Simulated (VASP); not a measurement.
# LiB3 (P4/mmm) in VASP: notebook

The runs below take LiB3 through single point, with r2SCAN.

Program: VASP 6.6.1. These are calculated values, not measurements. Logs are shortened: lines on timing, memory, paths and dates and some standing lists are left out, and cuts for length are marked.

## Step 1: The cell of the first run

It takes space group P4/mmm (No. 123, tetragonal). The conventional cell has a = 4.122 Å, b = 4.122 Å, c = 4.359 Å, α = 90.00°, β = 90.00°, γ = 90.00°. Within 2.8 Å of Li (site symmetry 4mm) lie 2 Li at 2.09 to 2.27 Å and 8 B at 2.46 Å. B (site symmetry m2m) has 5 B at 1.68 to 1.78 Å within 2.2 Å. B (site symmetry 4mm) has 5 B at 1.76 to 1.78 Å within 2.3 Å.

## Step 2: Single point, r2SCAN

File POSCAR:

```
LiB3
1.0
    4.1224240500      0.0000000000      0.0000000000
    0.0000000000      4.1224240500      0.0000000000
    0.0000000000      0.0000000000      4.3587040000
Li B
2 6
Direct
    0.5000000000      0.5000000000      0.7602460000
    0.5000000000      0.5000000000      0.2397540000
    0.0000000000      0.2960770000      0.0000000000
    0.0000000000      0.7039230000      0.0000000000
    0.2960770000      0.0000000000      0.0000000000
    0.7039230000      0.0000000000      0.0000000000
    0.0000000000      0.0000000000      0.7017100000
    0.0000000000      0.0000000000      0.2982900000
```

File INCAR.step1:

```
SYSTEM = LiB3
PREC = Accurate
ENCUT = 830
ISMEAR = -1
SIGMA = 0.15
LREAL = .False.
LASPH = .True.
NELM = 120
NBANDS = 22
GGA = PE
ALGO = Normal
EDIFF = 1E-5
LWAVE = .True.
LCHARG = .False.
GGA_COMPAT = .False.
```

File INCAR.step2:

```
SYSTEM = LiB3
PREC = Accurate
ENCUT = 830
EDIFF = 1E-6
ISMEAR = -1
SIGMA = 0.15
LREAL = .False.
LASPH = .True.
NELM = 120
ALGO = Normal
ISIF = 2
LWAVE = .False.
LCHARG = .False.
METAGGA = R2SCAN
LMIXTAU = .True.
NBANDS = 22
ISTART = 1
GGA_COMPAT = .False.
```

File KPOINTS:

```
regular mesh
0
Gamma
  5 5 5
  0 0 0
```

Potentials or basis: VASP PAW PBE potentials, release 64 (Li_sv, B).

Command:

```bash
> cat potpaw_PBE.64/Li_sv/POTCAR potpaw_PBE.64/B/POTCAR > POTCAR
> cp INCAR.step1 INCAR
> mpirun -np 1 vasp_std > vasp.out
> cp INCAR.step2 INCAR
> mpirun -np 1 vasp_std > vasp.out
```

OUTCAR:

```text
SYSTEM = LiB3
   PREC = Accurate
   ENCUT = 830
   EDIFF = 1E-6
   ISMEAR = -1
   LREAL = .False.
   LASPH = .True.
   NELM = 120
   ISIF = 2
   METAGGA = R2SCAN
   ISTART = 1

 ion  position               nearest neighbor table
   1  0.500  0.500  0.760-   2 2.09   2 2.27
   2  0.500  0.500  0.240-   1 2.09   1 2.27
   3  0.000  0.296  0.000-   4 1.68   5 1.73   6 1.73   7 1.78   8 1.78
   4  0.000  0.704  0.000-   3 1.68   5 1.73   6 1.73   7 1.78   8 1.78
   5  0.296  0.000  0.000-   6 1.68   4 1.73   3 1.73   7 1.78   8 1.78
   6  0.704  0.000  0.000-   5 1.68   4 1.73   3 1.73   7 1.78   8 1.78
   7  0.000  0.000  0.702-   8 1.76   4 1.78   5 1.78   6 1.78   3 1.78
   8  0.000  0.000  0.298-   7 1.76   4 1.78   5 1.78   6 1.78   3 1.78

  LATTYP: Found a simple tetragonal cell.
 ALAT       =     4.1224240500
 C/A-ratio  =     1.0573157800

  Lattice vectors:

 A1 = (   4.1224240500,   0.0000000000,   0.0000000000)
 A2 = (   0.0000000000,   4.1224240500,   0.0000000000)
 A3 = (   0.0000000000,   0.0000000000,   4.3587040000)

Analysis of symmetry for initial positions (statically):
=====================================================================
 Subroutine PRICEL returns:
 Original cell was already a primitive cell.

 Routine SETGRP: Setting up the symmetry group for a
 simple tetragonal supercell.

 Subroutine GETGRP returns: Found 16 space group operations
 (whereof 16 operations were pure point group operations)
 out of a pool of 16 trial point group operations.

The static configuration has the point symmetry D_4h.

Analysis of symmetry for dynamics (positions and initial velocities):
=====================================================================
 Subroutine PRICEL returns:
 Original cell was already a primitive cell.

 Routine SETGRP: Setting up the symmetry group for a
 simple tetragonal supercell.

 Subroutine GETGRP returns: Found 16 space group operations
 (whereof 16 operations were pure point group operations)
 out of a pool of 16 trial point group operations.

The dynamic configuration has the point symmetry D_4h.

 Subroutine INISYM returns: Found 16 space group operations
 (whereof 16 operations are pure point group operations),
 and found     1 'primitive' translations

[... 91 lines left out ...]
   ISTART =      1    job   : 0-new  1-cont  2-samecut
   ICHARG =      0    charge: 1-file 2-atom 10-const
   ISPIN  =      1    spin polarized calculation?
   LNONCOLLINEAR =      F non collinear calculations
   LSORBIT =      F    spin-orbit coupling
   LASPH  =      T    aspherical Exc in radial PAW
   ENCUT  =  830.0 eV  61.00 Ry    7.81 a.u.   9.68  9.68 10.24*2*pi/ulx,y,z
   NELM   =    120;   NELMIN=  2; NELMDL=  0     # of ELM steps
   EDIFF  = 0.1E-05   stopping-criterion for ELM
   LREAL  =      F    real-space projection
[... 7 lines left out ...]
   TEBEG  =    0.0;   TEEND  =   0.0 temperature during run
   PSTRESS=    0.0 pullay stress
   NELECT =      24.0000    total number of electrons
   NUPDOWN=      -1.0000    fix difference up-down
   EMIN   =  10.00;   EMAX   =-10.00  energy-range for DOS
   EFERMI =   0.00;   METHOD = LEGACY
   ISMEAR =    -1;   SIGMA  =   0.15  broadening in eV -4-tet -1-fermi 0-gaus
   EFERMI_NEDOS =   21; number of points for ismear=-14 and -15
   IALGO  =     38    algorithm
   IMIX   =      4    mixing-type and parameters
     AMIX     =   0.40;   BMIX     =  1.00
     AMIX_MAG =   1.60;   BMIX_MAG =  1.00
  volume/ion in A,a.u.               =       9.26        62.48
  Fermi-wavevector in a.u.,A,eV,Ry     =   1.124409  2.124825 17.201788  1.264296
  Thomas-Fermi vector in A             =   2.261081
   LORBIT       =      0    0 simple, 1 ext, 2 COOP (PROOUT), +10 PAW based schemes
   METAGGA = R2SCAN    functional components
   LHFCALC =     F    Hartree Fock is set to
   AEXX    =    0.0000 exact exchange contribution
   IVDW    =     0    specifies the selected vdW correction
   LEPSILON=     F    determine dielectric tensor
   LRPA    =     F    only Hartree local field effects (RPA)
 non-spin polarized calculation
  energy-cutoff  :      830.00
  volume of cell :       74.07
 maximum number of plane-waves:      4052
 NGX is ok and might be reduce to    40
   NGX = 19   NGY = 19   NGZ = 21

 number of electron      23.9999993 magnetization

 Free energy of the ion-electron system (eV)
  ---------------------------------------------------
  ext. energy  EPLUGINS =         0.00000000
  ---------------------------------------------------
  free energy    TOTEN  =       -50.10939531 eV

  energy without entropy =      -50.09272825  energy(sigma->0) =      -50.10106178

 E-fermi :   4.2037     XC(G=0): -10.4559

 val. band max:        4.0000540047   @ k =   0.4000   0.0000   0.0000
 cond. band min:       4.3053680322   @ k =   0.4000   0.0000   0.0000
 fundamental gap:      0.3053140275
 Fermi energy:         4.2036952671

 k-point     1 :       0.0000    0.0000    0.0000
  band No.  band energies     occupation
      1     -45.2250      2.00000
      2     -45.0656      2.00000
      3     -11.3463      2.00000
      4      -3.4770      2.00000
      5      -3.2279      2.00000
      6      -3.2169      2.00000
[... 439 lines left out ...]
     21      13.0536      0.00000
     22      14.0003      0.00000

------------------------ aborting loop because EDIFF is reached ----------------------------------------

  FORCE on cell =-STRESS in cart. coord.  units (eV):
  Direction    XX          YY          ZZ          XY          YZ          ZX
  --------------------------------------------------------------------------------------
  -------------------------------------------------------------------------------------
  Total       -0.7009450     -0.7009450     -0.3946355      0.0000000     -0.0000000      0.0000000
  in kB      -15.1611393    -15.1611393     -8.5357952      0.0000000     -0.0000000      0.0000000
  external PRESSURE =     -12.9526913 kB  Pullay stress =       0.0000000 kB

 VOLUME and BASIS-vectors are now :
 -----------------------------------------------------------------------------
  energy-cutoff  :      830.00
  volume of cell :       74.07
      direct lattice vectors                 reciprocal lattice vectors
     4.122424050  0.000000000  0.000000000     0.242575724  0.000000000  0.000000000
     0.000000000  4.122424050  0.000000000     0.000000000  0.242575724  0.000000000
     0.000000000  0.000000000  4.358704000     0.000000000  0.000000000  0.229425995

 POSITION                                       TOTAL-FORCE (eV/Angst)
 -----------------------------------------------------------------------------------
      2.06121      2.06121      3.31369         0.000000     -0.000000      0.022773
      2.06121      2.06121      1.04502        -0.000000     -0.000000     -0.022773
      0.00000      1.22055      0.00000         0.000000      0.048570      0.000000
      0.00000      2.90187      0.00000        -0.000000     -0.048570      0.000000
      1.22055      0.00000      0.00000         0.048570      0.000000     -0.000000
      2.90187      0.00000      0.00000        -0.048570     -0.000000      0.000000
      0.00000      0.00000      3.05855         0.000000      0.000000     -0.024359
      0.00000      0.00000      1.30016        -0.000000     -0.000000      0.024359
 -----------------------------------------------------------------------------------
    total drift:                               -0.000000      0.000000     -0.000000

  FREE ENERGIE OF THE ION-ELECTRON SYSTEM (eV)
  ---------------------------------------------------
  free  energy   TOTEN  =       -50.1093953051 eV

  energy  without entropy=      -50.0927282545  energy(sigma->0) =      -50.10106178
```

OUTCAR.step1:

```text
SYSTEM = LiB3
   PREC = Accurate
   ENCUT = 830
   ISMEAR = -1
   LREAL = .False.
   LASPH = .True.
   NELM = 120
[... 685 lines left out ...]
      2.90187      0.00000      0.00000        -0.121791     -0.000000     -0.000000
      0.00000      0.00000      3.05855        -0.000000     -0.000000     -0.107378
      0.00000      0.00000      1.30016         0.000000     -0.000000      0.107378
 -----------------------------------------------------------------------------------
    total drift:                               -0.000000      0.000000     -0.000000

  FREE ENERGIE OF THE ION-ELECTRON SYSTEM (eV)
  ---------------------------------------------------
  free  energy   TOTEN  =       -44.9994043878 eV

  energy  without entropy=      -44.9800551295  energy(sigma->0) =      -44.98972976
```

It took 2.4 min on 1 thread of Intel Xeon Platinum 8488C (Sapphire Rapids), shared host; peak memory 0.28 GiB.

Results:

```yaml
Free_energy: -50.1094 eV
Pressure: -1.3 GPa
Largest_force: 0.049 eV/Å
Band_gap_on_the_k_mesh: 0.31 eV
```

Forces on the atoms (eV/Å):
```
Li   0.000  0.000  0.023
Li   0.000  0.000 -0.023
B    0.000  0.049  0.000
B    0.000 -0.049  0.000
B    0.049  0.000  0.000
B   -0.049  0.000  0.000
B    0.000  0.000 -0.024
B    0.000  0.000  0.024
```

Caveat: the PAW data sets were made with another functional, which shifts forces and pressure a little; an odd mesh through Γ misses points on the zone boundary, where band edges can lie.

## Step 3: Single point, r2SCAN

POSCAR is that of step 2.

File INCAR.step1:

```
  PREC = Accurate
  ENCUT = 830
  ISMEAR = -1
  SIGMA = 0.15
  LREAL = F
  LASPH = T
  NELM = 120
  NBANDS = 22
  GGA = PE
  ALGO = Normal
  EDIFF = 1E-5
  LWAVE = T
  LCHARG = F
  GGA_COMPAT = F
```

File INCAR.step2:

```
  PREC = Accurate
  ENCUT = 830
  EDIFF = 1E-6
  ISMEAR = -1
  SIGMA = 0.15
  LREAL = F
  LASPH = T
  NELM = 120
  ALGO = Normal
  ISIF = 2
  LWAVE = F
  LCHARG = F
  METAGGA = R2SCAN
  LMIXTAU = T
  NBANDS = 22
  ISTART = 1
  GGA_COMPAT = F
```

File KPOINTS:

```
Automatic mesh
0
Gamma
  5 5 5
```

Potentials or basis: VASP PAW PBE potentials, release 64 (Li_sv, B).

Command:

```bash
> cat potpaw_PBE.64/Li_sv/POTCAR potpaw_PBE.64/B/POTCAR > POTCAR
> cp INCAR.step1 INCAR
> mpirun -np 1 vasp_std > vasp.out
> cp INCAR.step2 INCAR
> mpirun -np 1 vasp_std > vasp.out
```

OUTCAR:

```text
PREC = Accurate
   ENCUT = 830
   EDIFF = 1E-6
   ISMEAR = -1
   LREAL = F
   LASPH = T
   NELM = 120
   ISIF = 2
   METAGGA = R2SCAN
   ISTART = 1

 ion  position               nearest neighbor table
   1  0.500  0.500  0.760-   2 2.09   2 2.27
   2  0.500  0.500  0.240-   1 2.09   1 2.27
   3  0.000  0.296  0.000-   4 1.68   5 1.73   6 1.73   7 1.78   8 1.78
   4  0.000  0.704  0.000-   3 1.68   5 1.73   6 1.73   7 1.78   8 1.78
[... 656 lines left out ...]
  -------------------------------------------------------------------------------------
  Total       -0.7009450     -0.7009450     -0.3946355      0.0000000     -0.0000000      0.0000000
  in kB      -15.1611393    -15.1611393     -8.5357952      0.0000000     -0.0000000      0.0000000
  external PRESSURE =     -12.9526913 kB  Pullay stress =       0.0000000 kB

 VOLUME and BASIS-vectors are now :
 -----------------------------------------------------------------------------
  energy-cutoff  :      830.00
  volume of cell :       74.07
      direct lattice vectors                 reciprocal lattice vectors
     4.122424050  0.000000000  0.000000000     0.242575724  0.000000000  0.000000000
     0.000000000  4.122424050  0.000000000     0.000000000  0.242575724  0.000000000
     0.000000000  0.000000000  4.358704000     0.000000000  0.000000000  0.229425995

 POSITION                                       TOTAL-FORCE (eV/Angst)
 -----------------------------------------------------------------------------------
      2.06121      2.06121      3.31369         0.000000     -0.000000      0.022773
      2.06121      2.06121      1.04502        -0.000000     -0.000000     -0.022773
      0.00000      1.22055      0.00000         0.000000      0.048570      0.000000
      0.00000      2.90187      0.00000        -0.000000     -0.048570      0.000000
      1.22055      0.00000      0.00000         0.048570      0.000000     -0.000000
      2.90187      0.00000      0.00000        -0.048570     -0.000000      0.000000
      0.00000      0.00000      3.05855         0.000000      0.000000     -0.024359
      0.00000      0.00000      1.30016        -0.000000     -0.000000      0.024359
 -----------------------------------------------------------------------------------
    total drift:                               -0.000000      0.000000     -0.000000

  FREE ENERGIE OF THE ION-ELECTRON SYSTEM (eV)
  ---------------------------------------------------
  free  energy   TOTEN  =       -50.1093953051 eV

  energy  without entropy=      -50.0927282545  energy(sigma->0) =      -50.10106178
```

OUTCAR.step1:

```text
PREC = Accurate
   ENCUT = 830
   ISMEAR = -1
   LREAL = F
   LASPH = T
[... 685 lines left out ...]
      1.22055      0.00000      0.00000         0.121791     -0.000000      0.000000
      2.90187      0.00000      0.00000        -0.121791     -0.000000     -0.000000
      0.00000      0.00000      3.05855        -0.000000     -0.000000     -0.107378
      0.00000      0.00000      1.30016         0.000000     -0.000000      0.107378
 -----------------------------------------------------------------------------------
    total drift:                               -0.000000      0.000000     -0.000000

  FREE ENERGIE OF THE ION-ELECTRON SYSTEM (eV)
  ---------------------------------------------------
  free  energy   TOTEN  =       -44.9994043878 eV

  energy  without entropy=      -44.9800551295  energy(sigma->0) =      -44.98972976
```

OSZICAR.step1:

```text
N       E                     dE             d eps       ncg     rms          rms(c)
DAV:   1     0.114999778460E+03    0.11500E+03   -0.13885E+04   792   0.150E+03
DAV:   2    -0.375562490116E+02   -0.15256E+03   -0.14414E+03   962   0.302E+02
DAV:   3    -0.495468044947E+02   -0.11991E+02   -0.11903E+02  1474   0.600E+01
DAV:   4    -0.499708056104E+02   -0.42400E+00   -0.42307E+00  1120   0.113E+01
DAV:   5    -0.500030909236E+02   -0.32285E-01   -0.32284E-01  1240   0.215E+00    0.878E+00
DAV:   6    -0.458801691368E+02    0.41229E+01   -0.45985E+00  1000   0.977E+00    0.454E+00
DAV:   7    -0.449970877636E+02    0.88308E+00   -0.30626E+00  1086   0.761E+00    0.148E+00
DAV:   8    -0.450088393555E+02   -0.11752E-01   -0.51123E-01  1076   0.363E+00    0.525E-01
DAV:   9    -0.449982114544E+02    0.10628E-01   -0.73352E-02  1056   0.131E+00    0.232E-01
DAV:  10    -0.449991734359E+02   -0.96198E-03   -0.90768E-03  1040   0.494E-01    0.697E-02
DAV:  11    -0.449995275585E+02   -0.35412E-03   -0.81661E-04  1058   0.166E-01    0.478E-02
DAV:  12    -0.449994016897E+02    0.12587E-03   -0.41241E-04  1006   0.100E-01    0.164E-02
DAV:  13    -0.449994043878E+02   -0.26981E-05   -0.88128E-05  1070   0.461E-02
   1 F= -.44999404E+02 E0= -.44989730E+02  d E =-.193493E-01
```

Run time: 2.5 min. Hardware: 1 thread of Intel Xeon Platinum 8488C (Sapphire Rapids), shared host; peak memory 0.28 GiB.

Results:

```yaml
Free_energy: -50.1094 eV
Pressure: -1.3 GPa
Largest_force: 0.049 eV/Å
Band_gap_on_the_k_mesh: 0.31 eV
```

Forces on the atoms (eV/Å):
```
Li   0.000  0.000  0.023
Li   0.000  0.000 -0.023
B    0.000  0.049  0.000
B    0.000 -0.049  0.000
B    0.049  0.000  0.000
B   -0.049  0.000  0.000
B    0.000  0.000 -0.024
B    0.000  0.000  0.024
```

Caveat: the PAW data sets were made with another functional, which shifts forces and pressure a little; an odd mesh through Γ misses points on the zone boundary, where band edges can lie.
